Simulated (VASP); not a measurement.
# LuBr3 (Fm-3m) in VASP: single point with PBE

Aim: the single point of LuBr3 with PBE.

Everything below comes from runs of VASP 6.6.1. Logs are shortened: lines on timing, memory, paths and dates and some standing lists are left out, and cuts for length are marked.

## 1. The cell of the first run

It takes space group Fm-3m (No. 225, cubic). Conventional cell: a = 7.859 Å, b = 7.859 Å, c = 7.859 Å, α = 90.00°, β = 90.00°, γ = 90.00°. Within 4.5 Å of Lu (site symmetry m-3m) lie 14 Br at 3.40 to 3.93 Å. Within 4.5 Å of Br (site symmetry -43m) lie 4 Lu at 3.40 Å and 10 Br at 3.40 to 3.93 Å. Within 4.5 Å of Br (site symmetry m-3m) lie 8 Br at 3.40 Å and 6 Lu at 3.93 Å.

The cell was generated, and may not be a known phase.

## 2. Single point, PBE

Input file INCAR:

```
SYSTEM = LuBr3
PREC = Accurate ; ENCUT = 600
EDIFF = 1E-6 ; ISMEAR = 0
SIGMA = 0.1 ; LREAL = .FALSE.
LASPH = .TRUE. ; NELM = 120
ALGO = Normal ; ISIF = 2
LWAVE = .FALSE. ; LCHARG = .FALSE.
GGA = PE ; NBANDS = 31
GGA_COMPAT = .FALSE.
```

Input file KPOINTS:

```
Automatic mesh
0
G
  4 4 4
  0 0 0
```

Input file POSCAR:

```
LuBr3
1.0
    0.0000000000      3.9294347000      3.9294347000
    3.9294347000      0.0000000000      3.9294347000
    3.9294347000      3.9294347000      0.0000000000
Lu Br
1 3
Direct
    0.0000000000      0.0000000000      0.0000000000
    0.2500000000      0.2500000000      0.2500000000
    0.7500000000      0.7500000000      0.7500000000
    0.5000000000      0.5000000000      0.5000000000
```

Potentials or basis: VASP PAW PBE potentials, release 64 (Lu, Br).

Command:

```sh
$ cat potpaw_PBE.64/Lu/POTCAR potpaw_PBE.64/Br/POTCAR > POTCAR
$ mpirun -np 1 vasp_std > vasp.out
```

OUTCAR:

```text
SYSTEM = LuBr3
   PREC = Accurate
   ENCUT = 600
   EDIFF = 1E-6
   ISMEAR = 0
   LREAL = .FALSE.
   LASPH = .TRUE.
   NELM = 120
   ISIF = 2
   GGA = PE

 ion  position               nearest neighbor table
   1  0.000  0.000  0.000-
   2  0.250  0.250  0.250-
   3  0.750  0.750  0.750-
   4  0.500  0.500  0.500-

  LATTYP: Found a face centered cubic cell.
 ALAT       =     7.8588694000

  Lattice vectors:

 A1 = (   0.0000000000,   3.9294347000,   3.9294347000)
 A2 = (   3.9294347000,   0.0000000000,   3.9294347000)
 A3 = (   3.9294347000,   3.9294347000,   0.0000000000)

Analysis of symmetry for initial positions (statically):
=====================================================================
 Subroutine PRICEL returns:
 Original cell was already a primitive cell.

 Routine SETGRP: Setting up the symmetry group for a
 face centered cubic supercell.

 Subroutine GETGRP returns: Found 48 space group operations
 (whereof 48 operations were pure point group operations)
 out of a pool of 48 trial point group operations.

The static configuration has the point symmetry O_h .

Analysis of symmetry for dynamics (positions and initial velocities):
=====================================================================
 Subroutine PRICEL returns:
 Original cell was already a primitive cell.

 Routine SETGRP: Setting up the symmetry group for a
 face centered cubic supercell.

 Subroutine GETGRP returns: Found 48 space group operations
 (whereof 48 operations were pure point group operations)
 out of a pool of 48 trial point group operations.

The dynamic configuration has the point symmetry O_h .

 Subroutine INISYM returns: Found 48 space group operations
 (whereof 48 operations are pure point group operations),
 and found     1 'primitive' translations

----------------------------------------------------------------------------------------

                                     Primitive cell

  volume of cell :     121.3445

  direct lattice vectors                    reciprocal lattice vectors
     0.000000000  3.929434700  3.929434700    -0.127244766  0.127244766  0.127244766
     3.929434700  0.000000000  3.929434700     0.127244766 -0.127244766  0.127244766
     3.929434700  3.929434700  0.000000000     0.127244766  0.127244766 -0.127244766

  length of vectors
     5.557059845  5.557059845  5.557059845     0.220394400  0.220394400  0.220394400

  position of ions in fractional coordinates (direct lattice)
     0.000000000  0.000000000  0.000000000
     0.250000000  0.250000000  0.250000000
     0.750000000  0.750000000  0.750000000
     0.500000000  0.500000000  0.500000000

  ion indices of the primitive-cell ions
   primitive index   ion index
                 1           1
                 2           2
                 3           3
                 4           4

----------------------------------------------------------------------------------------

 KPOINTS: Automatic mesh

Automatic generation of k-mesh.
 Grid dimensions read from file:
 generate k-points for:    4    4    4

 Generating k-lattice:

  Cartesian coordinates                     Fractional coordinates (reciprocal lattice)
    -0.031811192  0.031811192  0.031811192     0.250000000  0.000000000  0.000000000
     0.031811192 -0.031811192  0.031811192     0.000000000  0.250000000  0.000000000
     0.031811192  0.031811192 -0.031811192     0.000000000  0.000000000  0.250000000

  Length of vectors
     0.055098600  0.055098600  0.055098600

  Shift w.r.t. Gamma in fractional coordinates (k-lattice)
     0.000000000  0.000000000  0.000000000

 Subroutine IBZKPT returns following result:
 ===========================================

 Found      8 irreducible k-points:

 Following reciprocal coordinates:
            Coordinates               Weight
  0.000000  0.000000  0.000000      1.000000
  0.250000  0.000000  0.000000      8.000000
  0.500000  0.000000  0.000000      4.000000
  0.250000  0.250000  0.000000      6.000000
  0.500000  0.250000  0.000000     24.000000
 -0.250000  0.250000  0.000000     12.000000
  0.500000  0.500000  0.000000      3.000000
 -0.250000  0.500000  0.250000      6.000000
   k-points           NKPTS =      8   k-points in BZ     NKDIM =      8   number of bands    NBANDS=     31
   number of dos      NEDOS =    301   number of ions     NIONS =      4
   total plane-waves  NPLWV = 110592
   dimension x,y,z NGX =    48 NGY =   48 NGZ =   48
   dimension x,y,z NGXF=    96 NGYF=   96 NGZF=   96
   ions per type =               1   3
   NGX,Y,Z   is equivalent  to a cutoff of  14.36, 14.36, 14.36 a.u.
   NGXF,Y,Z  is equivalent  to a cutoff of  28.72, 28.72, 28.72 a.u.
 SYSTEM =  LuBr3
   PREC   = accura    normal or accurate (medium, high low for compatibility)
   ISTART =      0    job   : 0-new  1-cont  2-samecut
   ICHARG =      2    charge: 1-file 2-atom 10-const
   ISPIN  =      1    spin polarized calculation?
   LNONCOLLINEAR =      F non collinear calculations
   LSORBIT =      F    spin-orbit coupling
   LASPH  =      T    aspherical Exc in radial PAW
   ENCUT  =  600.0 eV  44.10 Ry    6.64 a.u.  11.10 11.10 11.10*2*pi/ulx,y,z
   NELM   =    120;   NELMIN=  2; NELMDL= -5     # of ELM steps
   EDIFF  = 0.1E-05   stopping-criterion for ELM
   LREAL  =      F    real-space projection
   EDIFFG = 0.1E-04   stopping-criterion for IOM
   NSW    =      0    number of steps for IOM
   IBRION =     -1    ionic relax: 0-MD 1-quasi-New 2-CG
   NFREE  =      0    steps in history (QN), initial steepest desc. (CG)
   ISIF   =      2    stress and relaxation
   ISYM   =      2    0-nonsym 1-usesym 2-fastsym
   POTIM  = 0.5000    time-step for ionic-motion
   TEBEG  =    0.0;   TEEND  =   0.0 temperature during run
   PSTRESS=    0.0 pullay stress
   NELECT =      46.0000    total number of electrons
   NUPDOWN=      -1.0000    fix difference up-down
   EMIN   =  10.00;   EMAX   =-10.00  energy-range for DOS
   EFERMI =   0.00;   METHOD = LEGACY
   ISMEAR =     0;   SIGMA  =   0.10  broadening in eV -4-tet -1-fermi 0-gaus
   EFERMI_NEDOS =   21; number of points for ismear=-14 and -15
   IALGO  =     38    algorithm
   IMIX   =      4    mixing-type and parameters
     AMIX     =   0.40;   BMIX     =  1.00
     AMIX_MAG =   1.60;   BMIX_MAG =  1.00
  volume/ion in A,a.u.               =      30.34       204.72
  Fermi-wavevector in a.u.,A,eV,Ry     =   1.184825  2.238994 19.099983  1.403809
  Thomas-Fermi vector in A             =   2.321031
   LORBIT       =      0    0 simple, 1 ext, 2 COOP (PROOUT), +10 PAW based schemes
   GGA     = PE    functional components
   LHFCALC =     F    Hartree Fock is set to
   AEXX    =    0.0000 exact exchange contribution
   IVDW    =     0    specifies the selected vdW correction
   LEPSILON=     F    determine dielectric tensor
   LRPA    =     F    only Hartree local field effects (RPA)
 non-spin polarized calculation
 Gauss-broadening in eV      SIGMA  =   0.10
  energy-cutoff  :      600.00
  volume of cell :      121.34
 maximum number of plane-waves:      4088
 NGX is ok and might be reduce to    48
   NGX = 23   NGY = 23   NGZ = 23

 number of electron      46.0000000 magnetization

 Free energy of the ion-electron system (eV)
  ---------------------------------------------------
  ext. energy  EPLUGINS =         0.00000000
  ---------------------------------------------------
  free energy    TOTEN  =       -13.07680141 eV

  energy without entropy =      -13.07680141  energy(sigma->0) =      -13.07680141

 E-fermi :   1.8454     XC(G=0):  -9.0708

 val. band max:        1.4462527613   @ k =   0.5000   0.5000   0.0000
 cond. band min:       2.2219434610   @ k =   0.0000   0.0000   0.0000
 fundamental gap:      0.7756906997
 Fermi energy:         1.8454258877

 k-point     1 :       0.0000    0.0000    0.0000
  band No.  band energies     occupation
      1     -56.8704      2.00000
      2     -27.3785      2.00000
      3     -27.3785      2.00000
      4     -27.3785      2.00000
      5     -13.1731      2.00000
      6     -12.4596      2.00000
[... 23 lines left out ...]
     30       8.0091      0.00000
     31       8.0091      0.00000

 k-point     2 :       0.2500    0.0000    0.0000
  band No.  band energies     occupation
      1     -56.8704      2.00000
      2     -27.3793      2.00000
      3     -27.3786      2.00000
      4     -27.3786      2.00000
      5     -13.0317      2.00000
      6     -12.5325      2.00000
[... 23 lines left out ...]
     30       7.5394      0.00000
     31       7.6039      0.00000

 k-point     3 :       0.5000    0.0000    0.0000
  band No.  band energies     occupation
      1     -56.8704      2.00000
      2     -27.3801      2.00000
      3     -27.3787      2.00000
      4     -27.3787      2.00000
      5     -12.7654      2.00000
      6     -12.7185      2.00000
[... 23 lines left out ...]
     30       7.3316      0.00000
     31       7.3316      0.00000

 k-point     4 :       0.2500    0.2500    0.0000
  band No.  band energies     occupation
      1     -56.8704      2.00000
      2     -27.3793      2.00000
      3     -27.3788      2.00000
      4     -27.3788      2.00000
      5     -12.9918      2.00000
      6     -12.5409      2.00000
[... 23 lines left out ...]
     30       6.2075      0.00000
     31       8.4178      0.00000

 k-point     5 :       0.5000    0.2500    0.0000
  band No.  band energies     occupation
      1     -56.8704      2.00000
      2     -27.3798      2.00000
      3     -27.3791      2.00000
      4     -27.3789      2.00000
      5     -12.7860      2.00000
      6     -12.6485      2.00000
[... 23 lines left out ...]
     30       7.3079      0.00000
     31       8.2159      0.00000

 k-point     6 :      -0.2500    0.2500    0.0000
  band No.  band energies     occupation
      1     -56.8704      2.00000
      2     -27.3796      2.00000
      3     -27.3792      2.00000
      4     -27.3787      2.00000
      5     -12.8541      2.00000
      6     -12.6191      2.00000
[... 23 lines left out ...]
     30       7.4274      0.00000
     31       7.7513      0.00000

 k-point     7 :       0.5000    0.5000    0.0000
  band No.  band energies     occupation
      1     -56.8704      2.00000
      2     -27.3801      2.00000
      3     -27.3790      2.00000
      4     -27.3790      2.00000
      5     -12.7667      2.00000
      6     -12.6189      2.00000
[... 23 lines left out ...]
     30       7.4469      0.00000
     31       9.0460      0.00000

 k-point     8 :      -0.2500    0.5000    0.2500
  band No.  band energies     occupation
      1     -56.8704      2.00000
      2     -27.3796      2.00000
      3     -27.3796      2.00000
      4     -27.3790      2.00000
      5     -12.6943      2.00000
      6     -12.6943      2.00000
[... 23 lines left out ...]
     30       7.8310      0.00000
     31       7.8310      0.00000

------------------------ aborting loop because EDIFF is reached ----------------------------------------

  FORCE on cell =-STRESS in cart. coord.  units (eV):
  Direction    XX          YY          ZZ          XY          YZ          ZX
  --------------------------------------------------------------------------------------
  -------------------------------------------------------------------------------------
  Total       -5.2717418     -5.2717418     -5.2717418      0.0000000      0.0000000      0.0000000
  in kB      -69.6056499    -69.6056499    -69.6056499      0.0000000      0.0000000      0.0000000
  external PRESSURE =     -69.6056499 kB  Pullay stress =       0.0000000 kB

 VOLUME and BASIS-vectors are now :
 -----------------------------------------------------------------------------
  energy-cutoff  :      600.00
  volume of cell :      121.34
      direct lattice vectors                 reciprocal lattice vectors
     0.000000000  3.929434700  3.929434700    -0.127244766  0.127244766  0.127244766
     3.929434700  0.000000000  3.929434700     0.127244766 -0.127244766  0.127244766
     3.929434700  3.929434700  0.000000000     0.127244766  0.127244766 -0.127244766

 POSITION                                       TOTAL-FORCE (eV/Angst)
 -----------------------------------------------------------------------------------
      0.00000      0.00000      0.00000         0.000000     -0.000000      0.000000
      1.96472      1.96472      1.96472        -0.000000     -0.000000      0.000000
      5.89415      5.89415      5.89415        -0.000000      0.000000     -0.000000
      3.92943      3.92943      3.92943         0.000000     -0.000000      0.000000
 -----------------------------------------------------------------------------------
    total drift:                               -0.000000     -0.000000     -0.000000

  FREE ENERGIE OF THE ION-ELECTRON SYSTEM (eV)
  ---------------------------------------------------
  free  energy   TOTEN  =       -13.0768014104 eV

  energy  without entropy=      -13.0768014092  energy(sigma->0) =      -13.07680141
```

Wall time 50 s (1 thread of Intel Xeon 8481C, shared host); peak memory 0.34 GiB.

Results:

```yaml
Free_energy: -13.0768 eV
Pressure: -7.0 GPa
Band_gap_on_the_k_mesh: 0.78 eV (least direct gap 1.49 eV)
```

Caveat: the cell stands under tension; semilocal functionals underestimate gaps, and a narrow one can read as zero; spin-orbit coupling is left out, which moves the levels of the heavy elements. A k mesh can miss the band edges.
